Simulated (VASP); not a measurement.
## Sc: structure and properties in VASP

Aim: relax Sc with AM05, compute its properties on that cell and hold them against experiment. The steps: full relaxation (AM05), second relaxation, single point with fields (AM05), band structure (AM05), total and projected DOS (AM05), volume scan with AM05, fit for AM05 and electric field gradients (AM05). The start is a cell from a database of measured crystal structures.

Main program and level: VASP 6.6.1; AM05; plane waves and PAW (Sc_sv).

The experiments to compare with:

“Electronic structure investigation of the cubic inverse perovskite Sc3AlN” (2011, arxiv:1112.2697) quotes from earlier work for Sc, hcp (literature value): lattice constant a (hexagonal a) 3.31 Å [Literature experimental value used as calculation input; sample form not stated].

Most raw output is cut from this account.

## Step 1: Starting point

Before any relaxation, the start is as follows. It takes space group P6_3/mmc (No. 194, hexagonal). The conventional cell has a = 3.309 Å, b = 3.309 Å, c = 5.273 Å, α = 90.00°, β = 90.00°, γ = 120.00°. Sc has 12 Sc at 3.26 to 3.31 Å nearest.

## Step 2: Full relaxation (AM05)

The start need not lie at this functional's minimum. ISIF = 3 frees volume, shape and positions, and EDIFFG sets the threshold on forces and stress at which the search stops. AM05 is built from the electron gas and the surface model, and does well on lattice constants.

Contents of INCAR:

```
SYSTEM = Sc
PREC = Accurate
ENCUT = 400
EDIFF = 1E-06
NELM = 100
ISMEAR = 1
SIGMA = 0.2
LREAL = .FALSE.
ALGO = Normal
GGA = AM
NBANDS = 17
LASPH = .TRUE.
LORBIT = 11
LWAVE = .FALSE.
LCHARG = .FALSE.
KPAR = 2
IBRION = 2
NSW = 60
ISIF = 3
EDIFFG = -0.01
```

Contents of POSCAR:

```
Sc
1.0
    3.3090000000      0.0000000000      0.0000000000
   -1.6545000000      2.8656780611      0.0000000000
    0.0000000000      0.0000000000      5.2733000000
Sc
2
Direct
    0.3333333333      0.6666666667      0.2500000000
    0.6666666667      0.3333333333      0.7500000000
```

Contents of KPOINTS:

```
Automatic mesh
0
Gamma
8 8 4
0 0 0
```

PAW data sets: Sc_sv (PBE family, release 64).

The run is started by

```bash
$ mpirun -np 2 vasp_std
```

Elapsed: 16 s, on 2 MPI ranks of Intel Xeon 6975P-C (Granite Rapids), shared host; peak memory 0.3 GiB; 31 s of CPU time.

The k-mesh is coarse for a metal. The PAW data sets were made with PBE, which is usual practice but a small mismatch for other functionals. The run keeps the 24 symmetry operations of its start, so it cannot find a distortion of lower symmetry.

Relaxation path:

```tsv
step	energy less that of the first step (eV)	largest force (eV/Å)	pressure (GPa)	volume (Å³)
1	0.0000	0.0000	-2.54	50.00
2	-0.0235	0.0000	0.54	47.19
3	-0.0238	0.0000	0.21	47.46
4	-0.0253	0.0000	0.08	47.55
5	-0.0256	0.0000	-0.02	47.61
```

```tsv
conventional cell, symmetrised	before	after	change
a (Å)	3.309	3.287	-0.7 %
b (Å)	3.309	3.287	-0.7 %
c (Å)	5.273	5.088	-3.5 %
volume (Å³/atom)	25.00	23.81	-4.8 %
```

The relaxed structure:

```xyz
2
Lattice="3.2871 0.0000 0.0000 -1.6436 2.8467 0.0000 0.0000 0.0000 5.0883" Properties=species:S:1:pos:R:3 pbc="T T T"
Sc    0.0000    1.8978    1.2721
Sc    1.6436    0.9489    3.8163
```

This step gave:

| Property | Result |
| --- | --- |
| electrons | 22 |
| bands | 17 |
| irreducible k-points | 30 |
| symmetry operations | 24 |
| free energy (TOTEN) | -12.80 eV |
| energy at zero smearing | -12.80 eV |
| Fermi energy | 3.805 eV |
| pressure | -0.01727 GPa |
| metallic | yes |
| SCF cycles over all ionic steps | 36 |

It ends with forces that vanish by symmetry and a pressure of -0.02 GPa. The volume lies -4.8 % from that of the database's start, which holds the thermal and zero-point expansion of its experiment.

## Step 3: Second relaxation

A relaxation keeps the plane waves of the cell it began with, so it is repeated from the new cell, on a basis made for it. The mesh changes with the cell too.

INCAR is that of step 2.

Contents of POSCAR:

```
Sc
1.0
    3.2871324581      0.0000000000      0.0000000000
   -1.6435662291      2.8467402143      0.0000000000
    0.0000000000      0.0000000000      5.0883455680
Sc
2
Direct
    0.3333333333      0.6666666667      0.2500000000
    0.6666666667      0.3333333333      0.7500000000
```

Contents of KPOINTS:

```
Automatic mesh
0
Gamma
8 8 5
0 0 0
```

The run is started by

```bash
$ mpirun -np 2 vasp_std
```

Elapsed: 15 s, on 2 MPI ranks; peak memory 0.28 GiB.

The steps of the relaxation:

```tsv
step	energy less that of the first step (eV)	largest force (eV/Å)	pressure (GPa)	volume (Å³)
1	0.0000	0.0000	0.15	47.61
2	-0.0004	0.0000	-0.02	47.77
3	-0.0004	0.0000	-0.07	47.83
4	-0.0004	0.0000	-0.09	47.84
5	-0.0004	0.0000	-0.01	47.76
```

```tsv
conventional cell, symmetrised	before	after	change
a (Å)	3.287	3.283	-0.1 %
b (Å)	3.287	3.283	-0.1 %
c (Å)	5.088	5.118	+0.6 %
volume (Å³/atom)	23.81	23.88	+0.3 %
```

The relaxed structure:

```xyz
2
Lattice="3.2827 0.0000 0.0000 -1.6414 2.8429 0.0000 0.0000 0.0000 5.1176" Properties=species:S:1:pos:R:3 pbc="T T T"
Sc    0.0000    1.8953    1.2794
Sc    1.6414    0.9476    3.8382
```

Numbers from this step:

* free energy (TOTEN): -12.79 eV
* energy at zero smearing: -12.78 eV
* Fermi energy: 3.788 eV
* pressure: -0.01197 GPa
* SCF cycles over all ionic steps: 33

It ends with forces that vanish by symmetry and a pressure of -0.01 GPa.

## Step 4: Single point with fields (AM05)

The relaxed cell gets a fresh self-consistent run, on a basis set for its own volume, to fix the density and to check the remaining stress.

Edit INCAR of step 3 so:

```diff
@@ -14,7 +14,5 @@
 LWAVE = .FALSE.
-LCHARG = .FALSE.
-KPAR = 2
-IBRION = 2
-NSW = 60
-ISIF = 3
-EDIFFG = -0.01
+LCHARG = .TRUE.
+ISIF = 2
+LELF = .TRUE.
+LVHAR = .TRUE.
```

Contents of POSCAR:

```
Sc
1.0
    3.2827164969      0.0000000000      0.0000000000
   -1.6413582485      2.8429158797      0.0000000000
    0.0000000000      0.0000000000      5.1175763364
Sc
2
Direct
    0.3333333333      0.6666666667      0.2500000000
    0.6666666667      0.3333333333      0.7500000000
```

KPOINTS is that of step 3.

The run is started by

```bash
$ mpirun -np 2 vasp_std
```

Wall time 5.2 s (2 MPI ranks); peak memory 0.25 GiB.

Numbers from this step:

| Quantity | Value |
| --- | --- |
| SCF cycles | 13 |
| bands | 18 |
| pressure | -0.01309 GPa |

Valence electrons inside each PAW sphere by angular momentum. Sphere charges, by row:

```tsv
atom	s (e)	p (e)	d (e)	tot (e)
Sc1	2.279	6.11	1.02	9.408
Sc2	2.279	6.11	1.02	9.408
```

Electrostatic potential energy in the ac plane at fractional y = 0.333, with atoms of Sc within 0.2 Å of it. With pseudopotentials it is smooth inside the atoms' cores, unlike the true potential.

Ten even steps from '_' (-29 eV) to '@' (2 eV):
```
@@@@@@@@@@@@@@%%%%##########%%%%@@
@@@@@@@@@@@@%%%%##**++====++**##%%
%%@@@@@@@@@@%%##++----::::--==**##
%%@@@@@@@@%%##++--::..____..::==**
##%%@@@@@@%%##==::..________..--++
##%%@@@@@@%%**==::__________..::++
##%%@@@@@@%%**==::__________..::++
##%%@@@@@@%%##==::..________..--++
%%@@@@@@@@%%##++--::..____..::==**
%%@@@@@@@@@@%%##++----::::--==**##
@@@@@@@@@@@@%%%%##**++====++**##%%
@@@@@@@@@@@@@@%%%%##########%%%%@@
@@@@@@@@@@@@@@@@@@%%%%%%%%%%@@@@@@
@@@@@@@@@@@@@@@@@@@@@@@@@@@@@@@@@@
@@%%%%%%%%@@@@@@@@@@@@@@@@@@@@@@@@
%%%%%%##%%%%%%@@@@@@@@@@@@@@@@@@@@
%%####**####%%%%@@@@@@@@@@@@@@@@%%
##**********##%%@@@@@@@@@@@@@@@@%%
##**++++++**##%%@@@@@@@@@@@@@@%%%%
##**++++++**##%%@@@@@@@@@@@@@@%%%%
##**********##%%@@@@@@@@@@@@@@@@%%
%%####**####%%%%@@@@@@@@@@@@@@@@%%
%%%%%%##%%%%%%@@@@@@@@@@@@@@@@@@@@
@@%%%%%%%%@@@@@@@@@@@@@@@@@@@@@@@@
@@@@@@@@@@@@@@@@@@@@@@@@@@@@@@@@@@
@@@@@@@@@@@@@@@@@@%%%%%%%%%%@@@@@@
```
Columns run along a (3.3 Å; values clipped at the 3rd and 97th percentile), rows up along c (5.1 Å). Atoms in or near the plane, at fractional coordinates: Sc at (0.67, 0.75).

Valence density in the ac plane at fractional y = 0.333, with atoms of Sc within 0.2 Å of it. It is the smooth field of the valence electrons, not physical close to the nuclei.

Ten steps, logarithmic in the rise over the least value, from '_' (0.1 e/Å³) to '@' (9.4 e/Å³):
```
__________________..........______
________________..::--==----::..__
______________..--==******++==::..
____________..::++**##%%%%##**==::
..__________..==**%%@@@@@@%%##++--
..__________::==**%%@@@@@@@@%%**--
..__________::==**%%@@@@@@@@%%**--
..__________..==**%%@@@@@@%%##++--
____________..::++**##%%%%##**==::
______________..--==******++==::..
________________..::--==----::..__
__________________..........______
__________________________________
__________________________________
__________________________________
____....__________________________
__..........______________________
..::::::::....____________________
..::------::..____________________
..::------::..____________________
..::::::::....____________________
__..........______________________
____....__________________________
__________________________________
__________________________________
__________________________________
```
Columns run along a (3.3 Å), rows up along c (5.1 Å). Atoms in or near the plane, at fractional coordinates: Sc at (0.67, 0.75).

ELF in the ac plane at fractional y = 0.333, with atoms of Sc within 0.2 Å of it. It is the smooth field of the valence electrons, not physical close to the nuclei.

Ten even steps from '_' (0.09) to '@' (0.86):
```
::==++++++--::__________________..
..--++++==::______..--==--::..____
__::==++--..____::++######**==..__
__..----::____::++##%%%%%%%%##==..
____::::..____--##%%@@@@@@@@%%**::
____..::..__..++##@@@@@@@@@@%%##--
____..::..__..++##@@@@@@@@@@%%##--
____::::..____--##%%@@@@@@@@%%**::
__..----::____::++##%%%%%%%%##==..
__::==++--..____::++######**==..__
..--++++==::______..--==--::..____
::==++++++--::__________________..
--========----::....________....::
::::::::::::::--------------------
..________....::==++********++--::
______________..--++######**++--..
______________..::++##%%%%##==::__
____......______::==##%%%%**==..__
__..::::::..____..==##%%%%**--..__
__..::::::..____..==##%%%%**--..__
____......______::==##%%%%**==..__
______________..::++##%%%%##==::__
______________..--++######**++--..
..________....::==++********++--::
::::::::::::::--------------------
--========----::....________....::
```
Columns run along a (3.3 Å), rows up along c (5.1 Å). Atoms in or near the plane, at fractional coordinates: Sc at (0.67, 0.75).

In this run the pressure is -0.01 GPa, small enough to go on.

## Step 5: Band structure (AM05)

The mesh alone shows little of the dispersion and can miss band extrema, so KPOINTS_OPT adds a path through the symmetry points after the self-consistent cycle.

Contents of INCAR:

```
SYSTEM = Sc
PREC = Accurate
ENCUT = 400
EDIFF = 1E-06
NELM = 100
ISMEAR = 1
SIGMA = 0.2
LREAL = .FALSE.
ALGO = Normal
GGA = AM
NBANDS = 23
LASPH = .TRUE.
LORBIT = 11
LWAVE = .FALSE.
LCHARG = .FALSE.
KPAR = 2
```

POSCAR is that of step 4.

KPOINTS is that of step 4.

Contents of KPOINTS_OPT:

```
Line mode
16
Line-mode
Reciprocal
  0.00000000   0.00000000   0.00000000 GAMMA
  0.50000000   0.00000000   0.00000000 M

  0.50000000   0.00000000   0.00000000 M
  0.33333333   0.33333333   0.00000000 K

  0.33333333   0.33333333   0.00000000 K
  0.00000000   0.00000000   0.00000000 GAMMA

  0.00000000   0.00000000   0.00000000 GAMMA
  0.00000000   0.00000000   0.50000000 A

  0.00000000   0.00000000   0.50000000 A
  0.50000000   0.00000000   0.50000000 L

  0.50000000   0.00000000   0.50000000 L
  0.33333333   0.33333333   0.50000000 H

  0.33333333   0.33333333   0.50000000 H
  0.00000000   0.00000000   0.50000000 A

  0.50000000   0.00000000   0.50000000 L
  0.50000000   0.00000000   0.00000000 M

  0.33333333   0.33333333   0.00000000 K
  0.33333333   0.33333333   0.50000000 H
```

The run is started by

```bash
$ mpirun -np 2 vasp_std
```

The job ended after 14 s (2 MPI ranks; peak memory 0.32 GiB; 27 s of CPU time).

Numbers from this step:

- SCF cycles: 12
- bands: 23
- pressure: -0.007164 GPa

The electronic bands at the labelled points (eV, zero at the Fermi level; # counts the bands kept):

```tsv
point	#1	#2	#3	#4	#5	#6
Γ	-5.19	-1.68	0.67	1.63	1.63	1.89
0.47 of the way	-4.04	-0.89	-0.10	0.51	1.57	1.81
M	-1.63	-1.11	-0.72	-0.33	1.33	1.36
0.47 of the way	-1.34	-0.89	-0.64	-0.42	1.19	1.24
K	-0.71	-0.71	-0.64	-0.54	1.04	1.04
0.47 of the way	-3.28	-0.52	-0.33	0.07	1.34	1.49
Γ	-5.19	-1.68	0.67	1.63	1.63	1.89
0.53 of the way	-4.70	-2.33	0.60	1.48	1.48	1.58
A	-3.61	-3.61	0.99	0.99	1.54	1.54
0.47 of the way	-2.67	-2.67	0.47	0.47	1.25	1.25
L	-1.52	-1.52	0.07	0.07	1.33	1.33
0.47 of the way	-1.20	-1.20	0.18	0.18	0.72	0.72
H	-0.43	-0.43	-0.15	-0.15	0.29	0.29
0.47 of the way	-2.10	-2.10	0.30	0.30	1.03	1.03
A	-3.61	-3.61	0.99	0.99	1.54	1.54
jump to L	-1.52	-1.52	0.07	0.07	1.33	1.33
0.53 of the way	-1.68	-1.19	-0.36	-0.26	1.44	1.61
M	-1.63	-1.11	-0.72	-0.33	1.33	1.36
jump to K	-0.71	-0.71	-0.64	-0.54	1.04	1.04
0.53 of the way	-0.55	-0.48	-0.48	-0.46	0.71	0.71
H	-0.43	-0.43	-0.15	-0.15	0.29	0.29
```

There is no gap at this level.

Of the bands kept, 2 cross the Fermi level on this path.

## Step 6: Total and projected DOS (AM05)

A density of states needs more k-points than a total energy; ISMEAR = -5 takes tetrahedra, and LORBIT projects the states on the PAW spheres. The mesh is finer than in the run before.

Edit INCAR of step 5 so:

```diff
@@ -5,3 +5,3 @@
 NELM = 100
-ISMEAR = 1
+ISMEAR = -5
 SIGMA = 0.2
@@ -16 +16,2 @@
 KPAR = 2
+NEDOS = 2001
```

POSCAR is that of step 5.

Contents of KPOINTS:

```
Automatic mesh
0
Gamma
12 12 7
0 0 0
```

The run is started by

```bash
$ mpirun -np 2 vasp_std
```

Run time: 9.8 s. Hardware: 2 MPI ranks; peak memory 0.33 GiB; 19 s of CPU time.

With tetrahedra the forces and stress of a metal are not exact derivatives of the energy.

Numbers from this step:

| Property | Result |
| --- | --- |
| SCF cycles | 11 |
| irreducible k-points | 76 |
| Fermi energy | 3.789 eV |
| pressure | -0.04157 GPa |
| DOS at the Fermi level | 4.782 states/eV/cell |

The density of states has structure finer than the step of the table below, so its rows give means over 0.5 eV, whole bins alone (the curve runs from -12.0 to 2.27 eV). Peaks (eV: height): total 0.04: 5.12, 1.29: 5.99, 1.85: 6.29; Sc d 0.04: 2.63, 1.29: 3.86, 1.85: 4.88; Sc p 0.04: 0.401, 1.29: 0.339, 1.85: 0.126; Sc s -1.71: 0.272.

States under -12.0 eV and over 2.3 eV are left out. Table of density of states by energy, zero at the Fermi level; means over each step; values in states/eV/cell:

```tsv
energy (eV)	total	Sc d	Sc p	Sc s
-5.5	0	0	0	0
-5.0	0.0782	0	0.00105	0.0248
-4.5	0.213	1.0e-3	0.00607	0.0642
-4.0	0.328	0.00427	0.0149	0.0926
-3.5	0.407	0.0112	0.0244	0.106
-3.0	0.534	0.0306	0.0385	0.125
-2.5	0.721	0.0743	0.0566	0.147
-2.0	1.10	0.208	0.0792	0.183
-1.5	1.74	0.524	0.102	0.210
-1.0	2.10	0.841	0.121	0.132
-0.5	2.85	1.44	0.174	0.0341
0.0	4.02	2.04	0.319	0.0234
0.5	1.78	1.04	0.102	0.0100
1.0	3.73	2.41	0.183	0.0205
1.5	4.72	3.35	0.164	0.0274
2.0	4.16	3.24	0.0805	0.0165
```

The finer mesh and the other smearing move the Fermi level by +0.00 eV from the 8×8×5 run, a small shift, which tests the Fermi level alone. Of the states within 0.3 eV of the Fermi level, the largest shares in the PAW spheres are Sc d 51 % and Sc p 8 %. The rest lies in smaller channels or between the spheres.

## Step 7: Volume scan with AM05

An equation of state needs energies on both sides of the minimum, all on one mesh and cutoff.

Contents of INCAR:

```
SYSTEM = Sc
PREC = Accurate
ENCUT = 400
EDIFF = 1E-06
NELM = 100
ISMEAR = 1
SIGMA = 0.2
LREAL = .FALSE.
ALGO = Normal
GGA = AM
NBANDS = 17
LASPH = .TRUE.
LORBIT = 11
LWAVE = .FALSE.
LCHARG = .FALSE.
KPAR = 2
ISIF = 2
```

Contents of POSCAR:

```
Sc
1.0
    3.2157034792      0.0000000000      0.0000000000
   -1.6078517397      2.7848809040      0.0000000000
    0.0000000000      0.0000000000      5.0131066894
Sc
2
Direct
    0.3333333333      0.6666666667      0.2500000000
    0.6666666667      0.3333333333      0.7500000000
```

Contents of KPOINTS:

```
Automatic mesh
0
Gamma
8 8 5
0 0 0
```

The run is started by

```bash
$ mpirun -np 2 vasp_std
```

Wall time 5.2 s (2 MPI ranks); peak memory 0.28 GiB; 9.3 s of CPU time.

The scan keeps the cell's shape and the fractional positions fixed.

Numbers from this step:

* SCF cycles: 13
* bands: 17
* irreducible k-points: 30
* free energy (TOTEN): -12.75 eV
* energy at zero smearing: -12.75 eV
* Fermi energy: 4.162 eV
* pressure: 3.847 GPa

The pressure here is 3.85 GPa.

## Step 8: Volume scan with AM05 (run 2)

INCAR is that of step 7.

Contents of POSCAR:

```
Sc
1.0
    3.2383500245      0.0000000000      0.0000000000
   -1.6191750123      2.8044933875      0.0000000000
    0.0000000000      0.0000000000      5.0484114209
Sc
2
Direct
    0.3333333333      0.6666666667      0.2500000000
    0.6666666667      0.3333333333      0.7500000000
```

KPOINTS is that of step 7.

The run is started by

```bash
$ mpirun -np 2 vasp_std
```

Run time: 5 s. Hardware: 2 MPI ranks; peak memory 0.28 GiB; 9.2 s of CPU time.

Numbers from this step:

```
free energy (TOTEN)     : -12.77 eV
energy at zero smearing : -12.77 eV
Fermi energy            : 4.033 eV
pressure                : 2.450 GPa
```

The pressure falls from 3.85 to 2.45 GPa.

The run ends at a pressure of 2.45 GPa.

## Step 9: Volume scan with AM05 (run 3)

INCAR is that of step 8.

Contents of POSCAR:

```
Sc
1.0
    3.2606841787      0.0000000000      0.0000000000
   -1.6303420894      2.8238353324      0.0000000000
    0.0000000000      0.0000000000      5.0832291516
Sc
2
Direct
    0.3333333333      0.6666666667      0.2500000000
    0.6666666667      0.3333333333      0.7500000000
```

KPOINTS is that of step 8.

The run is started by

```bash
$ mpirun -np 2 vasp_std
```

The job ended after 5.2 s (2 MPI ranks; peak memory 0.28 GiB).

The pressure falls from 2.45 to 1.17 GPa.

The run ends at a pressure of 1.17 GPa.

## Step 10: Volume scan with AM05 (run 4)

INCAR is that of step 9.

Contents of POSCAR:

```
Sc
1.0
    3.2827164969      0.0000000000      0.0000000000
   -1.6413582485      2.8429158797      0.0000000000
    0.0000000000      0.0000000000      5.1175763364
Sc
2
Direct
    0.3333333333      0.6666666667      0.2500000000
    0.6666666667      0.3333333333      0.7500000000
```

KPOINTS is that of step 9.

The run is started by

```bash
$ mpirun -np 2 vasp_std
```

Run time: 5.2 s. Hardware: 2 MPI ranks; peak memory 0.28 GiB; 9.5 s of CPU time.

The pressure falls from 1.17 to -0.01 GPa.

The run ends at a pressure of -0.01 GPa.

(Continued in part 2 of 2.)

[Lines on the potential files, build, host, timing and source positions are cut from VASP's logs without a mark.]

[Logs are printed without paths, hosts, clocks, repeated set-up lines and the standing remarks that a program may print on its own settings, such as how far it seeks lower states.]

[Hosts, paths, dates, database ids (printed as entryN), source tags and the programs' standing remarks are cut or masked in the printed files.]

[A measured line is paired with the nearest computed mode of its activity, which favours agreement.]

[In band tables of VASP the shares of atoms and orbitals are scaled to a sum of 1 inside the atoms' spheres.]
